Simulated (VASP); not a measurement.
# NiAu3 (Pm-3m) in VASP: single point with r2SCAN

Aim: the single point of NiAu3 with r2SCAN.

Everything below comes from runs of VASP 6.6.1. Logs are shortened: lines on timing, memory, paths and dates and some standing lists are left out, and cuts for length are marked.

### 1 The cell of the first run

Symmetry: Pm-3m, No. 221, cubic system. Conventional cell: a = 4.023 Å, b = 4.023 Å, c = 4.023 Å, α = 90.00°, β = 90.00°, γ = 90.00°. Within 3.7 Å of Ni (site symmetry m-3m) lie 12 Au at 2.84 Å. Within 3.7 Å of Au (site symmetry 4/mmm) lie 4 Ni at 2.84 Å and 8 Au at 2.84 Å.

### 2 Single point, r2SCAN, collinear spin, ferromagnetic start (16.27 Å³/atom)

Contents of POSCAR:

```
NiAu3
1.0
    4.0227098556      0.0000000000      0.0000000000
    0.0000000000      4.0227098556      0.0000000000
    0.0000000000      0.0000000000      4.0227098556
Ni Au
1 3
Direct
    0.0000000000      0.0000000000      0.0000000000
    0.5000000000      0.0000000000      0.5000000000
    0.0000000000      0.5000000000      0.5000000000
    0.5000000000      0.5000000000      0.0000000000
```

Contents of INCAR.step1:

```
SYSTEM = NiAu3
ALGO = Normal
EDIFF = 1E-4
ENCUT = 520
GGA = PE
ISMEAR = 0
ISPIN = 2
LASPH = .True.
LCHARG = .False.
LMAXMIX = 4
LREAL = .False.
LWAVE = .True.
MAGMOM = -0.29 0 0 0
NBANDS = 34
NELM = 150
PREC = Accurate
SIGMA = 0.1
```

Contents of INCAR.step2:

```
SYSTEM = NiAu3
ALGO = Normal
EDIFF = 1E-6
ENCUT = 520
ISIF = 2
ISMEAR = 0
ISPIN = 2
ISTART = 1
LASPH = .True.
LCHARG = .True.
LELF = .True.
LMAXMIX = 4
LMIXTAU = .True.
LORBIT = 11
LREAL = .False.
LVHAR = .True.
LWAVE = .False.
MAGMOM = -0.29 0 0 0
METAGGA = R2SCAN
NBANDS = 34
NELM = 150
PREC = Accurate
SIGMA = 0.1
```

Contents of KPOINTS:

```
k-points
0
Gamma
  10 10 10
  0 0 0
```

Potentials or basis: VASP PAW PBE potentials, release 64 (Ni, Au).

Launch:

```
$ cat potpaw_PBE.64/Ni/POTCAR potpaw_PBE.64/Au/POTCAR > POTCAR
$ cp INCAR.step1 INCAR
$ mpirun -np 1 vasp_std > vasp.out
$ cp INCAR.step2 INCAR
$ mpirun -np 1 vasp_std > vasp.out
```

OUTCAR:

```text
SYSTEM = NiAu3
   EDIFF = 1E-6
   ENCUT = 520
   ISIF = 2
   ISMEAR = 0
   ISPIN = 2
   ISTART = 1
   LASPH = .True.
   LORBIT = 11
   LREAL = .False.
   METAGGA = R2SCAN
   NELM = 150
   PREC = Accurate

 ion  position               nearest neighbor table
   1  0.000  0.000  0.000-   2 2.84   3 2.84   4 2.84   2 2.84   3 2.84   3 2.84   4 2.84   3 2.84
                             2 2.84   4 2.84   2 2.84   4 2.84
   2  0.500  0.000  0.500-   1 2.84   3 2.84   4 2.84   1 2.84   4 2.84   3 2.84   4 2.84   4 2.84
                             1 2.84   3 2.84   1 2.84   3 2.84
   3  0.000  0.500  0.500-   1 2.84   2 2.84   4 2.84   1 2.84   4 2.84   1 2.84   2 2.84   1 2.84
                             2 2.84   4 2.84   4 2.84   2 2.84
   4  0.500  0.500  0.000-   1 2.84   2 2.84   3 2.84   2 2.84   3 2.84   1 2.84   2 2.84   2 2.84
                             1 2.84   3 2.84   3 2.84   1 2.84

  LATTYP: Found a simple cubic cell.
 ALAT       =     4.0227098556

  Lattice vectors:

 A1 = (   4.0227098556,   0.0000000000,   0.0000000000)
 A2 = (   0.0000000000,   4.0227098556,   0.0000000000)
 A3 = (   0.0000000000,   0.0000000000,   4.0227098556)

Analysis of symmetry for initial positions (statically):
=====================================================================
 Subroutine PRICEL returns:
 Original cell was already a primitive cell.

 Routine SETGRP: Setting up the symmetry group for a
 simple cubic supercell.

 Subroutine GETGRP returns: Found 48 space group operations
 (whereof 48 operations were pure point group operations)
 out of a pool of 48 trial point group operations.

The static configuration has the point symmetry O_h .

Analysis of symmetry for dynamics (positions and initial velocities):
=====================================================================
 Subroutine PRICEL returns:
 Original cell was already a primitive cell.

 Routine SETGRP: Setting up the symmetry group for a
 simple cubic supercell.

 Subroutine GETGRP returns: Found 48 space group operations
 (whereof 48 operations were pure point group operations)
 out of a pool of 48 trial point group operations.

The dynamic configuration has the point symmetry O_h .

Analysis of structural, dynamic, and magnetic symmetry:
=====================================================================
 Subroutine PRICEL returns:
 Original cell was already a primitive cell.

 Routine SETGRP: Setting up the symmetry group for a
 simple cubic supercell.

 Subroutine GETGRP returns: Found 48 space group operations
 (whereof 48 operations were pure point group operations)
 out of a pool of 48 trial point group operations.

The overall configuration has the point symmetry O_h .

 Subroutine INISYM returns: Found 48 space group operations
 (whereof 48 operations are pure point group operations),
 and found     1 'primitive' translations

----------------------------------------------------------------------------------------

                                     Primitive cell

  volume of cell :      65.0963

  direct lattice vectors                    reciprocal lattice vectors
     4.022709856  0.000000000  0.000000000     0.248588647  0.000000000  0.000000000
     0.000000000  4.022709856  0.000000000     0.000000000  0.248588647  0.000000000
     0.000000000  0.000000000  4.022709856     0.000000000  0.000000000  0.248588647

  length of vectors
     4.022709856  4.022709856  4.022709856     0.248588647  0.248588647  0.248588647

  position of ions in fractional coordinates (direct lattice)
     0.000000000  0.000000000  0.000000000
     0.500000000  0.000000000  0.500000000
     0.000000000  0.500000000  0.500000000
     0.500000000  0.500000000  0.000000000

  ion indices of the primitive-cell ions
   primitive index   ion index
                 1           1
                 2           2
                 3           3
                 4           4

----------------------------------------------------------------------------------------

 KPOINTS: k-points

Automatic generation of k-mesh.
 Grid dimensions read from file:
 generate k-points for:   10   10   10

 Generating k-lattice:

  Cartesian coordinates                     Fractional coordinates (reciprocal lattice)
     0.024858865  0.000000000  0.000000000     0.100000000  0.000000000  0.000000000
     0.000000000  0.024858865  0.000000000     0.000000000  0.100000000  0.000000000
     0.000000000  0.000000000  0.024858865     0.000000000  0.000000000  0.100000000

  Length of vectors
     0.024858865  0.024858865  0.024858865

  Shift w.r.t. Gamma in fractional coordinates (k-lattice)
     0.000000000  0.000000000  0.000000000

 Subroutine IBZKPT returns following result:
 ===========================================

 Found     56 irreducible k-points:

 Following reciprocal coordinates:
            Coordinates               Weight
  0.000000  0.000000  0.000000      1.000000
  0.100000  0.000000  0.000000      6.000000
  0.200000  0.000000  0.000000      6.000000
  0.300000  0.000000  0.000000      6.000000
  0.400000  0.000000  0.000000      6.000000
  0.500000  0.000000  0.000000      3.000000
[... 16 lines left out ...]
  0.200000  0.100000  0.100000     24.000000
  0.300000  0.100000  0.100000     24.000000
 [... further k-points ...]
   k-points           NKPTS =     56   k-points in BZ     NKDIM =     56   number of bands    NBANDS=     34
   number of dos      NEDOS =    301   number of ions     NIONS =      4
   total plane-waves  NPLWV =  27000
   dimension x,y,z NGX =    30 NGY =   30 NGZ =   30
   dimension x,y,z NGXF=    60 NGYF=   60 NGZF=   60
   ions per type =               1   3
   NGX,Y,Z   is equivalent  to a cutoff of  12.40, 12.40, 12.40 a.u.
   NGXF,Y,Z  is equivalent  to a cutoff of  24.80, 24.80, 24.80 a.u.
 SYSTEM =  NiAu3
   PREC   = accura    normal or accurate (medium, high low for compatibility)
   ISTART =      1    job   : 0-new  1-cont  2-samecut
   ICHARG =      0    charge: 1-file 2-atom 10-const
   ISPIN  =      2    spin polarized calculation?
   LNONCOLLINEAR =      F non collinear calculations
   LSORBIT =      F    spin-orbit coupling
   LASPH  =      T    aspherical Exc in radial PAW
   ENCUT  =  520.0 eV  38.22 Ry    6.18 a.u.   7.48  7.48  7.48*2*pi/ulx,y,z
   NELM   =    150;   NELMIN=  2; NELMDL=  0     # of ELM steps
   EDIFF  = 0.1E-05   stopping-criterion for ELM
   LREAL  =      F    real-space projection
   EDIFFG = 0.1E-04   stopping-criterion for IOM
   NSW    =      0    number of steps for IOM
   IBRION =     -1    ionic relax: 0-MD 1-quasi-New 2-CG
   NFREE  =      0    steps in history (QN), initial steepest desc. (CG)
   ISIF   =      2    stress and relaxation
   ISYM   =      2    0-nonsym 1-usesym 2-fastsym
   POTIM  = 0.5000    time-step for ionic-motion
   TEBEG  =    0.0;   TEEND  =   0.0 temperature during run
   PSTRESS=    0.0 pullay stress
   NELECT =      43.0000    total number of electrons
   NUPDOWN=      -1.0000    fix difference up-down
   EMIN   =  10.00;   EMAX   =-10.00  energy-range for DOS
   EFERMI =   0.00;   METHOD = LEGACY
   ISMEAR =     0;   SIGMA  =   0.10  broadening in eV -4-tet -1-fermi 0-gaus
   EFERMI_NEDOS =   21; number of points for ismear=-14 and -15
   IALGO  =     38    algorithm
   IMIX   =      4    mixing-type and parameters
     AMIX     =   0.40;   BMIX     =  1.00
     AMIX_MAG =   1.60;   BMIX_MAG =  1.00
  volume/ion in A,a.u.               =      16.27       109.82
  Fermi-wavevector in a.u.,A,eV,Ry     =   1.425757  2.694291 27.657704  2.032784
  Thomas-Fermi vector in A             =   2.546107
   LORBIT       =     11    0 simple, 1 ext, 2 COOP (PROOUT), +10 PAW based schemes
   METAGGA = R2SCAN    functional components
   LHFCALC =     F    Hartree Fock is set to
   AEXX    =    0.0000 exact exchange contribution
   IVDW    =     0    specifies the selected vdW correction
   LEPSILON=     F    determine dielectric tensor
   LRPA    =     F    only Hartree local field effects (RPA)
 spin polarized calculation
 Gauss-broadening in eV      SIGMA  =   0.10
  energy-cutoff  :      520.00
  volume of cell :       65.10
 maximum number of plane-waves:      1775
 NGX is ok and might be reduce to    30
   NGX = 15   NGY = 15   NGZ = 15

 number of electron      42.9999987 magnetization      -0.0003365

 Free energy of the ion-electron system (eV)
  ---------------------------------------------------
  ext. energy  EPLUGINS =         0.00000000
  ---------------------------------------------------
  free energy    TOTEN  =      -163.27979428 eV

  energy without entropy =     -163.26729483  energy(sigma->0) =     -163.27354456

 E-fermi :   8.4524     XC(G=0): -13.4124

 val. band max:        8.4198044131   @ k =   0.4000   0.3000   0.1000
 cond. band min:       8.4620852827   @ k =   0.5000   0.5000   0.3000
 fundamental gap:      0.0422808696
 Fermi energy:         8.4524428794

 spin component 1

 k-point     1 :       0.0000    0.0000    0.0000
  band No.  band energies     occupation
      1      -1.0543      1.00000
      2       1.2830      1.00000
      3       2.0067      1.00000
      4       2.0067      1.00000
      5       2.0067      1.00000
      6       2.2019      1.00000
[... 853 lines left out ...]
     32      21.4817      0.00000
     33      22.0725      0.00000

 [... further k-points ...]

 spin component 2

 k-point     1 :       0.0000    0.0000    0.0000
  band No.  band energies     occupation
      1      -1.0543      1.00000
      2       1.2830      1.00000
      3       2.0067      1.00000
      4       2.0067      1.00000
      5       2.0067      1.00000
      6       2.2020      1.00000
[... 853 lines left out ...]
     32      21.4816      0.00000
     33      22.0725      0.00000

 [... further k-points ...]

 [bands above 33 left out]

------------------------ aborting loop because EDIFF is reached ----------------------------------------

  FORCE on cell =-STRESS in cart. coord.  units (eV):
  Direction    XX          YY          ZZ          XY          YZ          ZX
  --------------------------------------------------------------------------------------
  -------------------------------------------------------------------------------------
  Total       -1.7645906     -1.7645906     -1.7645906      0.0000000      0.0000000     -0.0000000
  in kB      -43.4308590    -43.4308590    -43.4308590      0.0000000      0.0000000     -0.0000000
  external PRESSURE =     -43.4308590 kB  Pullay stress =       0.0000000 kB

 VOLUME and BASIS-vectors are now :
 -----------------------------------------------------------------------------
  energy-cutoff  :      520.00
  volume of cell :       65.10
      direct lattice vectors                 reciprocal lattice vectors
     4.022709856  0.000000000  0.000000000     0.248588647  0.000000000  0.000000000
     0.000000000  4.022709856  0.000000000     0.000000000  0.248588647  0.000000000
     0.000000000  0.000000000  4.022709856     0.000000000  0.000000000  0.248588647

 POSITION                                       TOTAL-FORCE (eV/Angst)
 -----------------------------------------------------------------------------------
      0.00000      0.00000      0.00000         0.000000      0.000000      0.000000
      2.01135      0.00000      2.01135         0.000000      0.000000      0.000000
      0.00000      2.01135      2.01135         0.000000      0.000000      0.000000
      2.01135      2.01135      0.00000         0.000000      0.000000      0.000000
 -----------------------------------------------------------------------------------
    total drift:                                0.000000      0.000000     -0.000000

  FREE ENERGIE OF THE ION-ELECTRON SYSTEM (eV)
  ---------------------------------------------------
  free  energy   TOTEN  =      -163.2797942847 eV

  energy  without entropy=     -163.2672948323  energy(sigma->0) =     -163.27354456

 total charge

# of ion       s       p       d       tot
------------------------------------------
    1        0.326   0.271   8.447   9.044
    2        0.572   0.368   8.747   9.687
    3        0.572   0.368   8.747   9.687
    4        0.572   0.368   8.747   9.687
--------------------------------------------------
tot          2.041   1.377  34.688  38.105

 magnetization (x)

# of ion       s       p       d       tot
------------------------------------------
    1       -0.000   0.000  -0.000  -0.000
    2        0.000   0.000  -0.000   0.000
    3        0.000   0.000  -0.000   0.000
    4        0.000   0.000  -0.000   0.000
--------------------------------------------------
tot          0.000   0.000  -0.000  -0.000
```

Run time: 22 min. Hardware: 1 thread of Intel Xeon 8259CL, shared host; peak memory 0.33 GiB.

What came out:

```yaml
Free_energy: -163.2798 eV
Pressure: -4.3 GPa
Net_moment: 0.00 μB per cell
Valence_electrons_inside_the_program's_atomic_spheres: Ni 9.04; Au 9.69
```

Levels at points of the mesh, in eV from the Fermi level:
Spin up:
```tsv
k point	band 18	band 19	band 20	band 21	band 22	band 23	band 24	band 25	band 26	band 27
(0.00, 0.00, 0.00)	-0.33	-0.04	-0.04	-0.04	1.65	1.65	1.65	6.34	6.34	7.98
(0.50, 0.00, 0.00)	-0.84	-0.84	-0.61	-0.55	-0.05	5.92	6.36	6.57	6.57	7.22
(0.50, 0.50, 0.00)	-0.70	-0.70	-0.63	0.14	0.14	0.57	0.85	9.51	9.63	9.89
(0.50, 0.50, 0.50)	-0.40	-0.40	-0.34	-0.34	-0.34	-0.25	-0.25	3.42	3.42	3.42
```
Spin down:
| k point | band 20 | band 21 | band 22 | band 23 | band 24 | band 25 |
| --- | --- | --- | --- | --- | --- | --- |
| (0.00, 0.00, 0.00) | -0.04 | -0.04 | 1.65 | 1.65 | 1.65 | 6.34 |
| (0.50, 0.00, 0.00) | -0.61 | -0.55 | -0.05 | 5.92 | 6.36 | 6.57 |
| (0.50, 0.50, 0.00) | -0.63 | 0.14 | 0.14 | 0.57 | 0.85 | 9.51 |
| (0.50, 0.50, 0.50) | -0.34 | -0.34 | -0.34 | -0.25 | -0.25 | 3.42 |

Caveat: the cell stands under tension; the PAW data sets were made with another functional, which shifts forces and pressure a little; spin-orbit coupling is left out, which moves the levels of the heavy elements.
